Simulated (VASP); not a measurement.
# Na2LiLa3Ti6O18 (P1) in VASP: further runs

Runs on Na2LiLa3Ti6O18. Level: r2SCAN. Tasks: single point.

Everything below comes from runs of VASP 6.6.1. Logs are shortened: lines on timing, memory, paths and dates and some standing lists are left out, and cuts for length are marked.

## (1) The cell of the first run

The typed cell holds 30 atoms: a = 5.543 Å, b = 5.546 Å, c = 12.652 Å, α = 77.86°, β = 77.62°, γ = 89.80°.

## (2) Single point, r2SCAN

The input, POSCAR:

```
Na2LiLa3Ti6O18
1.0
    5.5426620000      0.0000000000      0.0000000000
    0.0192430000      5.5460040000      0.0000000000
    2.7120530000      2.6519130000     12.0695590000
Na Li La Ti O
2 1 3 6 18
Direct
    0.4677496916      0.9366155767      0.1491852354
    0.2784841167      0.7277311781      0.4814260405
    0.1196699419      0.7030656056      0.7530018288
    0.7555376066      0.2458957037      0.4874825998
    0.5900855255      0.1097925834      0.8289449515
    0.9586762433      0.4199574348      0.1444294692
    0.0260580707     -0.0153765674      0.9874677277
    0.1749984332      0.1971985153      0.6453591221
    0.3595495379      0.3313174766      0.3250905853
    0.5227208184      0.5029193517      0.9901935937
    0.6566674312      0.6692484108      0.6549783633
    0.8645330520      0.8344539614      0.3194731473
    0.0338656077      0.5588804384      0.3224641431
    0.4378107047      0.9724142387      0.6528821807
    0.5768970719      0.5819408745      0.3192991558
    0.0442298422      0.0181937619      0.8397324210
    0.2590629014      0.3191013806      0.5054700010
    0.7466034229      0.6901525962      0.0239113956
    0.7260286407      0.2263259378      0.9913203954
    0.9104438254      0.9852592321      0.6453259808
    0.3597929301      0.3850829957      0.1704536181
    0.5580176030      0.6530967774      0.8381582127
    0.0667364238      0.0807155758      0.3524818098
    0.2463337595      0.7289110385      0.0128422256
    0.2509284902      0.2174187344      0.9861917904
    0.7034344269      0.7108200308      0.5093640952
    0.8732222028      0.9351899621      0.1761870504
    0.3990573161      0.4340311421      0.6974819875
    0.5641849495      0.0776533866      0.3622419013
    0.9285329778      0.4686800828      0.6624268542
```

The input, INCAR.step1:

```
  PREC = Accurate
  ENCUT = 520
  ISMEAR = -1
  SIGMA = 0.05
  LREAL = Auto
  LASPH = True
  NELM = 60
  NBANDS = 136
  GGA = PE
  ALGO = Normal
  EDIFF = 1E-4
  LWAVE = True
  LCHARG = False
```

The input, INCAR.step2:

```
  PREC = Accurate
  ENCUT = 520
  EDIFF = 1E-6
  ISMEAR = -1
  SIGMA = 0.05
  LREAL = Auto
  LASPH = True
  NELM = 60
  ALGO = Normal
  ISIF = 2
  LWAVE = False
  LCHARG = True
  METAGGA = R2SCAN
  LMIXTAU = True
  LELF = True
  LVHAR = True
  NBANDS = 136
  ISTART = 1
```

The input, KPOINTS:

```
Automatic mesh
0
Gamma
  2 2 1
```

Potentials or basis: VASP PAW PBE potentials, release 64 (Na_pv, Li_sv, La, Ti_sv, O).

Launch:

```console
cat potpaw_PBE.64/Na_pv/POTCAR potpaw_PBE.64/Li_sv/POTCAR potpaw_PBE.64/La/POTCAR potpaw_PBE.64/Ti_sv/POTCAR potpaw_PBE.64/O/POTCAR > POTCAR
cp INCAR.step1 INCAR
mpirun -np 1 vasp_std > vasp.out
cp INCAR.step2 INCAR
mpirun -np 1 vasp_std > vasp.out
```

OUTCAR:

```text
PREC = Accurate
   ENCUT = 520
   EDIFF = 1E-6
   ISMEAR = -1
   LREAL = Auto
   LASPH = True
   NELM = 60
   ISIF = 2
   METAGGA = R2SCAN
   ISTART = 1

 ion  position               nearest neighbor table
   1  0.468  0.937  0.149-  27 2.34
   2  0.278  0.728  0.481-  17 2.22
   3  0.120  0.703  0.753-  16 2.24  28 2.25  14 2.28
   4  0.756  0.246  0.487-  29 2.42  23 2.47  20 2.52  13 2.62  14 2.62  26 2.66  17 2.75   9 3.28

   5  0.590  0.110  0.829-  22 2.52  19 2.54  28 2.57  16 2.59  25 2.60  14 2.79  20 2.82  10 3.25

   6  0.959  0.420  0.144-  21 2.32  18 2.40  24 2.44  13 2.64  27 2.66  25 2.73  10 3.29
   7  0.026  0.985  0.987-  25 1.79  16 1.82  24 1.89  19 2.13  18 2.16  27 2.31
   8  0.175  0.197  0.645-  17 1.72  20 1.88  14 1.92  30 2.04  28 2.10  16 2.40
   9  0.360  0.331  0.325-  15 1.82  29 1.85  21 1.92  23 2.06  13 2.20  17 2.22   4 3.28
  10  0.523  0.503  0.990-  18 1.80  22 1.90  19 1.90  24 1.99  25 2.21  21 2.22   5 3.25   6 3.29

  11  0.657  0.669  0.655-  26 1.77  28 1.85  30 1.88  14 2.07  20 2.22  22 2.25
  12  0.865  0.834  0.319-  27 1.77  13 1.79  23 1.94  15 2.13  29 2.19  26 2.33
  13  0.034  0.559  0.322-  12 1.79   9 2.20   4 2.62   6 2.64
  14  0.438  0.972  0.653-   8 1.92  11 2.07   3 2.28   4 2.62   5 2.79
  15  0.577  0.582  0.319-   9 1.82  12 2.13
  16  0.044  0.018  0.840-   7 1.82   3 2.24   8 2.40   5 2.59
  17  0.259  0.319  0.505-   8 1.72   9 2.22   2 2.22   4 2.75
  18  0.747  0.690  0.024-  10 1.80   7 2.16   6 2.40
  19  0.726  0.226  0.991-  10 1.90   7 2.13   5 2.54
  20  0.910  0.985  0.645-   8 1.88  11 2.22   4 2.52   5 2.82
  21  0.360  0.385  0.170-   9 1.92  10 2.22   6 2.32
  22  0.558  0.653  0.838-  10 1.90  11 2.25   5 2.52
  23  0.067  0.081  0.352-  12 1.94   9 2.06   4 2.47
  24  0.246  0.729  0.013-   7 1.89  10 1.99   6 2.44
  25  0.251  0.217  0.986-   7 1.79  10 2.21   5 2.60   6 2.73
  26  0.703  0.711  0.509-  11 1.77  12 2.33   4 2.66
  27  0.873  0.935  0.176-  12 1.77   7 2.31   1 2.34   6 2.66
  28  0.399  0.434  0.697-  11 1.85   8 2.10   3 2.25   5 2.57
  29  0.564  0.078  0.362-   9 1.85  12 2.19   4 2.42
  30  0.929  0.469  0.662-  11 1.88   8 2.04

  LATTYP: Found a triclinic cell.
 ALAT       =     5.5426620000
 B/A-ratio  =     1.4121879268
 C/A-ratio  =     2.2825794260
 COS(alpha) =     0.0027495934
 COS(beta)  =     0.2143650001
 COS(gamma) =     0.7056625988

  Lattice vectors:

 A1 = (  -5.5426620000,   0.0000000000,   0.0000000000)
 A2 = (  -5.5234190000,   5.5460040000,   0.0000000000)
 A3 = (  -2.7120530000,  -2.6519130000, -12.0695590000)

Analysis of symmetry for initial positions (statically):
=====================================================================
 Subroutine PRICEL returns:
 Original cell was already a primitive cell.

 Routine SETGRP: Setting up the symmetry group for a
 triclinic supercell.

 Subroutine GETGRP returns: Found  1 space group operations
 (whereof  1 operations were pure point group operations)
 out of a pool of  2 trial point group operations.

The static configuration has the point symmetry C_1 .

Analysis of symmetry for dynamics (positions and initial velocities):
=====================================================================
 Subroutine PRICEL returns:
 Original cell was already a primitive cell.

 Routine SETGRP: Setting up the symmetry group for a
 triclinic supercell.

 Subroutine GETGRP returns: Found  1 space group operations
 (whereof  1 operations were pure point group operations)
 out of a pool of  2 trial point group operations.

The dynamic configuration has the point symmetry C_1 .

 Subroutine INISYM returns: Found  1 space group operations
 (whereof  1 operations are pure point group operations),
 and found     1 'primitive' translations

----------------------------------------------------------------------------------------

                                     Primitive cell

  volume of cell :     371.0137

  direct lattice vectors                    reciprocal lattice vectors
     5.542662000  0.000000000  0.000000000     0.180418723 -0.000626000 -0.040402888
     0.019243000  5.546004000  0.000000000     0.000000000  0.180310003 -0.039617557
     2.712053000  2.651913000 12.069559000     0.000000000  0.000000000  0.082853069

  length of vectors
     5.542662000  5.546037384 12.651566246     0.184888347  0.184611073  0.082853069

  position of ions in fractional coordinates (direct lattice)
     0.467749692  0.936615577  0.149185235
     0.278484117  0.727731178  0.481426040
     0.119669942  0.703065606  0.753001829
     0.755537607  0.245895704  0.487482600
     0.590085526  0.109792583  0.828944951
     0.958676243  0.419957435  0.144429469
[... 22 lines left out ...]
     0.564184950  0.077653387  0.362241901
     0.928532978  0.468680083  0.662426854

  ion indices of the primitive-cell ions
   primitive index   ion index
                 1           1
                 2           2
[... 47 lines left out ...]
   NGXF,Y,Z  is equivalent  to a cutoff of  25.19, 25.18, 25.23 a.u.
 SYSTEM =  unknown system
   PREC   = accura    normal or accurate (medium, high low for compatibility)
   ISTART =      1    job   : 0-new  1-cont  2-samecut
   ICHARG =      0    charge: 1-file 2-atom 10-const
   ISPIN  =      1    spin polarized calculation?
   LNONCOLLINEAR =      F non collinear calculations
   LSORBIT =      F    spin-orbit coupling
   LASPH  =      T    aspherical Exc in radial PAW
   ENCUT  =  520.0 eV  38.22 Ry    6.18 a.u.  10.31 10.31 23.52*2*pi/ulx,y,z
   NELM   =     60;   NELMIN=  2; NELMDL=  0     # of ELM steps
   EDIFF  = 0.1E-05   stopping-criterion for ELM
   LREAL  =      T    real-space projection
   EDIFFG = 0.1E-04   stopping-criterion for IOM
   NSW    =      0    number of steps for IOM
   IBRION =     -1    ionic relax: 0-MD 1-quasi-New 2-CG
   NFREE  =      0    steps in history (QN), initial steepest desc. (CG)
   ISIF   =      2    stress and relaxation
   ISYM   =      2    0-nonsym 1-usesym 2-fastsym
   POTIM  = 0.5000    time-step for ionic-motion
   TEBEG  =    0.0;   TEEND  =   0.0 temperature during run
   PSTRESS=    0.0 pullay stress
   NELECT =     230.0000    total number of electrons
   NUPDOWN=      -1.0000    fix difference up-down
   EMIN   =  10.00;   EMAX   =-10.00  energy-range for DOS
   EFERMI =   0.00;   METHOD = LEGACY
   ISMEAR =    -1;   SIGMA  =   0.05  broadening in eV -4-tet -1-fermi 0-gaus
   EFERMI_NEDOS =   21; number of points for ismear=-14 and -15
   IALGO  =     38    algorithm
   IMIX   =      4    mixing-type and parameters
     AMIX     =   0.40;   BMIX     =  1.00
     AMIX_MAG =   1.60;   BMIX_MAG =  1.00
  volume/ion in A,a.u.               =      12.37        83.46
  Fermi-wavevector in a.u.,A,eV,Ry     =   1.395899  2.637867 26.511430  1.948535
  Thomas-Fermi vector in A             =   2.519306
   LORBIT       =      0    0 simple, 1 ext, 2 COOP (PROOUT), +10 PAW based schemes
   METAGGA = R2SCAN    functional components
   LHFCALC =     F    Hartree Fock is set to
   AEXX    =    0.0000 exact exchange contribution
   IVDW    =     0    specifies the selected vdW correction
   LEPSILON=     F    determine dielectric tensor
   LRPA    =     F    only Hartree local field effects (RPA)
 non-spin polarized calculation
  energy-cutoff  :      520.00
  volume of cell :      371.01
 maximum number of plane-waves:     10025
 NGX is ok and might be reduce to    42
   NGX = 21   NGY = 21   NGZ = 47

 number of electron     230.0000002 magnetization

 Free energy of the ion-electron system (eV)
  ---------------------------------------------------
  ext. energy  EPLUGINS =         0.00000000
  ---------------------------------------------------
  free energy    TOTEN  =      -381.66274685 eV

  energy without entropy =     -381.66274685  energy(sigma->0) =     -381.66274685

 E-fermi :   5.5933     XC(G=0): -11.3166

 val. band max:        4.2541367099   @ k =   0.0000   0.0000   0.0000
 cond. band min:       7.2030047764   @ k =   0.0000   0.0000   0.0000
 fundamental gap:      2.9488680665
 Fermi energy:         5.5933425076

 k-point     1 :       0.0000    0.0000    0.0000
  band No.  band energies     occupation
      1     -54.3027      2.00000
      2     -54.2390      2.00000
      3     -54.1899      2.00000
      4     -54.1728      2.00000
      5     -54.1677      2.00000
      6     -54.0355      2.00000
[... 509 lines left out ...]
    126       8.4952      0.00000
    127       8.5357      0.00000
 [bands above 127 left out]

------------------------ aborting loop because EDIFF is reached ----------------------------------------

  FORCE on cell =-STRESS in cart. coord.  units (eV):
  Direction    XX          YY          ZZ          XY          YZ          ZX
  --------------------------------------------------------------------------------------
  -------------------------------------------------------------------------------------
  Total       -6.2233075     -9.0328984     -7.8595756      0.1304559     -0.9114254     -1.7247920
  in kB      -26.8745913    -39.0074653    -33.9406145      0.5633580     -3.9358789     -7.4483032
  external PRESSURE =     -33.2742237 kB  Pullay stress =       0.0000000 kB

 VOLUME and BASIS-vectors are now :
 -----------------------------------------------------------------------------
  energy-cutoff  :      520.00
  volume of cell :      371.01
      direct lattice vectors                 reciprocal lattice vectors
     5.542662000  0.000000000  0.000000000     0.180418723 -0.000626000 -0.040402888
     0.019243000  5.546004000  0.000000000     0.000000000  0.180310003 -0.039617557
     2.712053000  2.651913000 12.069559000     0.000000000  0.000000000  0.082853069

 POSITION                                       TOTAL-FORCE (eV/Angst)
 -----------------------------------------------------------------------------------
      3.01520      5.59010      1.80060        -0.121110     -0.240863     -0.066139
      2.86320      5.31270      5.81060         0.022229      0.660121     -0.178433
      2.71900      5.89610      9.08840         0.060414     -0.162631     -0.061239
      5.51450      2.65650      5.88370         0.110984      0.088682      0.070720
      5.52090      2.80720     10.00500         0.143500     -0.705863     -0.630466
      5.71340      2.71210      1.74320        -0.376955     -0.147392      0.658859
[... 22 lines left out ...]
      4.11100      1.39130      4.37210         0.188197      0.097712     -0.709696
      6.95210      4.35600      7.99520        -0.236171     -0.378930      1.218437
 -----------------------------------------------------------------------------------
    total drift:                               -0.025094     -0.057181     -0.031714

  FREE ENERGIE OF THE ION-ELECTRON SYSTEM (eV)
  ---------------------------------------------------
  free  energy   TOTEN  =      -381.6627468495 eV

  energy  without entropy=     -381.6627468495  energy(sigma->0) =     -381.66274685
```

Run time: 17 min. Hardware: 1 thread of Intel Xeon 6975P-C (Granite Rapids), shared host; peak memory 0.56 GiB.

Results:

```
Free energy            : -381.6627 eV
Largest force          : 2.667 eV/Å
Band gap on the k mesh : 2.95 eV
```

Forces in eV/Å, atoms in the order of the input:
```
Na  -0.121 -0.241 -0.066
Na   0.022  0.660 -0.178
Li   0.060 -0.163 -0.061
La   0.111  0.089  0.071
La   0.143 -0.706 -0.630
La  -0.377 -0.147  0.659
Ti  -1.476 -0.301 -0.458
Ti  -0.143  0.151  2.540
Ti  -0.861  0.146 -0.680
Ti  -0.392  0.389 -0.792
Ti   0.462  1.135  0.918
Ti  -1.440  0.845  1.501
O    1.287 -0.384  0.432
O   -0.510  0.077  0.255
O   -0.299 -0.128  0.184
O    0.215 -0.094 -0.319
O    0.096 -0.087 -2.663
O    0.566  0.969  0.256
O    0.272 -0.382 -0.009
O    0.108 -0.271  0.206
O    1.269 -0.776  0.203
O    0.946 -0.399  0.387
O   -0.637 -0.983  0.090
O   -0.542  0.147  0.509
O    0.387  1.155  0.228
O    0.154 -0.313 -1.605
O    0.902  0.660 -1.455
O   -0.157 -0.767 -0.030
O    0.188  0.098 -0.710
O   -0.236 -0.379  1.218
```

Caveat: the k points lie up to 0.58 Å⁻¹ apart; the cutoff is under 1.25 times the usual one of these potentials, so pressure, stress and relaxed cells hold a basis-set (Pulay) error; the PAW data sets were made with another functional, which shifts forces and pressure a little; spin-orbit coupling is left out, which moves the levels of the heavy elements; an odd mesh through Γ misses points on the zone boundary, where band edges can lie.

## (3) Single point, r2SCAN

The input, POSCAR:

```
Na2LiLa3Ti6O18
1.0
    5.5426620000      0.0000000000      0.0000000000
    0.0192430000      5.5460040000      0.0000000000
    2.7120530000      2.6519130000     12.0695590000
Na Li La Ti O
2 1 3 6 18
Direct
    0.4887353920      0.9275465375      0.1518613895
    0.2807151492      0.7579005022      0.4776479406
    0.0976646538      0.7145062860      0.7612788504
    0.7486775547      0.2398182964      0.4847318779
    0.5879300866      0.1194282962      0.8306268688
    0.9727196664      0.4036789970      0.1443466161
   -0.0017110052     -0.0156774551      0.9866640529
    0.1546851279      0.2197216139      0.6498414731
    0.3422183138      0.3336101673      0.3189760289
    0.5303044586      0.5108413651      0.9876914310
    0.6464346339      0.6963900462      0.6536858555
    0.8291121740      0.8238254147      0.3242040575
    0.0654829567      0.5619304261      0.3476100494
    0.4305580382      0.9738106655      0.6731149001
    0.5795085001      0.5824505694      0.3183463455
    0.0478908998      0.0359436515      0.8282158445
    0.2710298601      0.2749012055      0.5035975217
    0.7454364894      0.7248622719      0.0239113956
    0.7430510333      0.2204892270      0.9911961158
    0.9192991610      0.9645208808      0.6503468768
    0.4248902508      0.3427546368      0.1712655781
    0.6344344852      0.6188869898      0.8394507206
    0.0375321329      0.0495525684      0.3547934104
    0.2373845016      0.7164931655      0.0123782485
    0.2612939118      0.2422141030      0.9859598018
    0.6970239661      0.7249049377      0.5072844832
    0.9492633127      0.9577095314      0.1660458348
    0.3996981343      0.4462520613      0.6890061186
    0.5957026998      0.0899338217      0.3319591047
    0.8875934968      0.4451248494      0.6861973996
```

The input, INCAR.step1:

```
SYSTEM = Na2LiLa3Ti6O18
PREC     = Accurate       ! precision mode
ENCUT    = 520            ! plane-wave cutoff, eV
ISMEAR   = -1             ! smearing method
SIGMA    = 0.05           ! smearing width, eV
LREAL    = Auto         
LASPH    = .True.         ! aspherical terms in the spheres
NELM     = 60             ! most SCF steps
NBANDS   = 136            ! bands
GGA      = PE             ! functional
ALGO     = Normal         ! electronic algorithm
EDIFF    = 1E-4           ! SCF threshold, eV
LWAVE    = .True.         ! write WAVECAR
LCHARG   = .False.        ! write CHGCAR
```

The input, INCAR.step2:

```
SYSTEM = Na2LiLa3Ti6O18
PREC     = Accurate       ! precision mode
ENCUT    = 520            ! plane-wave cutoff, eV
EDIFF    = 1E-6           ! SCF threshold, eV
ISMEAR   = -1             ! smearing method
SIGMA    = 0.05           ! smearing width, eV
LREAL    = Auto         
LASPH    = .True.         ! aspherical terms in the spheres
NELM     = 60             ! most SCF steps
ALGO     = Normal         ! electronic algorithm
ISIF     = 2              ! what is computed and relaxed
LWAVE    = .False.        ! write WAVECAR
LCHARG   = .False.        ! write CHGCAR
METAGGA  = R2SCAN         ! meta-GGA
LMIXTAU  = .True.       
NBANDS   = 136            ! bands
ISTART   = 1
```

The input, KPOINTS:

```
regular mesh
0
Gamma
  2 2 1
  0 0 0
```

Potentials or basis: VASP PAW PBE potentials, release 64 (Na_pv, Li_sv, La, Ti_sv, O).

Launch:

```console
cat potpaw_PBE.64/Na_pv/POTCAR potpaw_PBE.64/Li_sv/POTCAR potpaw_PBE.64/La/POTCAR potpaw_PBE.64/Ti_sv/POTCAR potpaw_PBE.64/O/POTCAR > POTCAR
cp INCAR.step1 INCAR
mpirun -np 1 vasp_std > vasp.out
cp INCAR.step2 INCAR
mpirun -np 1 vasp_std > vasp.out
```

It took 17 min on 1 thread of Intel Xeon 6975P-C (Granite Rapids), shared host; peak memory 0.57 GiB.

Results (log left out):

| Item | Value |
| --- | --- |
| Free energy | -381.5814 eV |
| Largest force | 2.496 eV/Å |
| Band gap on the k mesh | 2.06 eV |

Forces on the atoms (eV/Å):
```
Na  -0.426  0.068 -0.036
Na  -0.351  0.048 -0.258
Li  -0.282 -0.006 -0.138
La   0.027  0.002  0.069
La  -0.248  0.022 -0.979
La  -0.609 -0.583 -0.317
Ti   1.456  0.971 -1.112
Ti   0.243 -0.628  2.404
Ti   0.633 -0.272  0.249
Ti  -0.848 -0.389 -0.872
Ti   0.394 -0.045  1.763
Ti   0.864  0.793 -1.284
O   -0.437 -1.138 -0.810
O    0.323 -0.412 -0.449
O    0.250 -0.153 -0.025
O    0.207 -0.053  1.696
O    0.148  0.396 -0.996
O    0.128 -0.336  0.650
O    0.219  0.319  0.427
O   -0.335  0.173 -0.647
O   -1.205  0.906  0.113
O   -0.750  0.494  0.658
O    1.576  1.748  0.373
O    0.472  0.062 -0.023
O   -0.189 -0.297 -0.169
O   -0.064  0.051 -1.198
O   -0.679 -0.723  0.821
O   -0.688 -0.149  0.144
O   -0.717  0.185  1.130
O    0.888 -1.054 -1.182
```

Levels at points of the mesh, in eV from the valence-band top:
```csv
k point,band 113,band 114,band 115,band 116,band 117,band 118
"(0.00, 0.00, 0.00)",-0.40,-0.15,0.00,2.06,2.36,2.52
"(0.50, 0.00, 0.00)",-0.74,-0.59,-0.32,2.73,2.88,2.95
"(0.00, 0.50, 0.00)",-0.67,-0.53,-0.28,2.80,2.95,2.97
"(0.50, 0.50, 0.00)",-0.81,-0.49,-0.44,2.61,2.86,3.14
```

Caveat: the k points lie up to 0.58 Å⁻¹ apart; the cutoff is under 1.25 times the usual one of these potentials, so pressure, stress and relaxed cells hold a basis-set (Pulay) error; the PAW data sets were made with another functional, which shifts forces and pressure a little; spin-orbit coupling is left out, which moves the levels of the heavy elements.
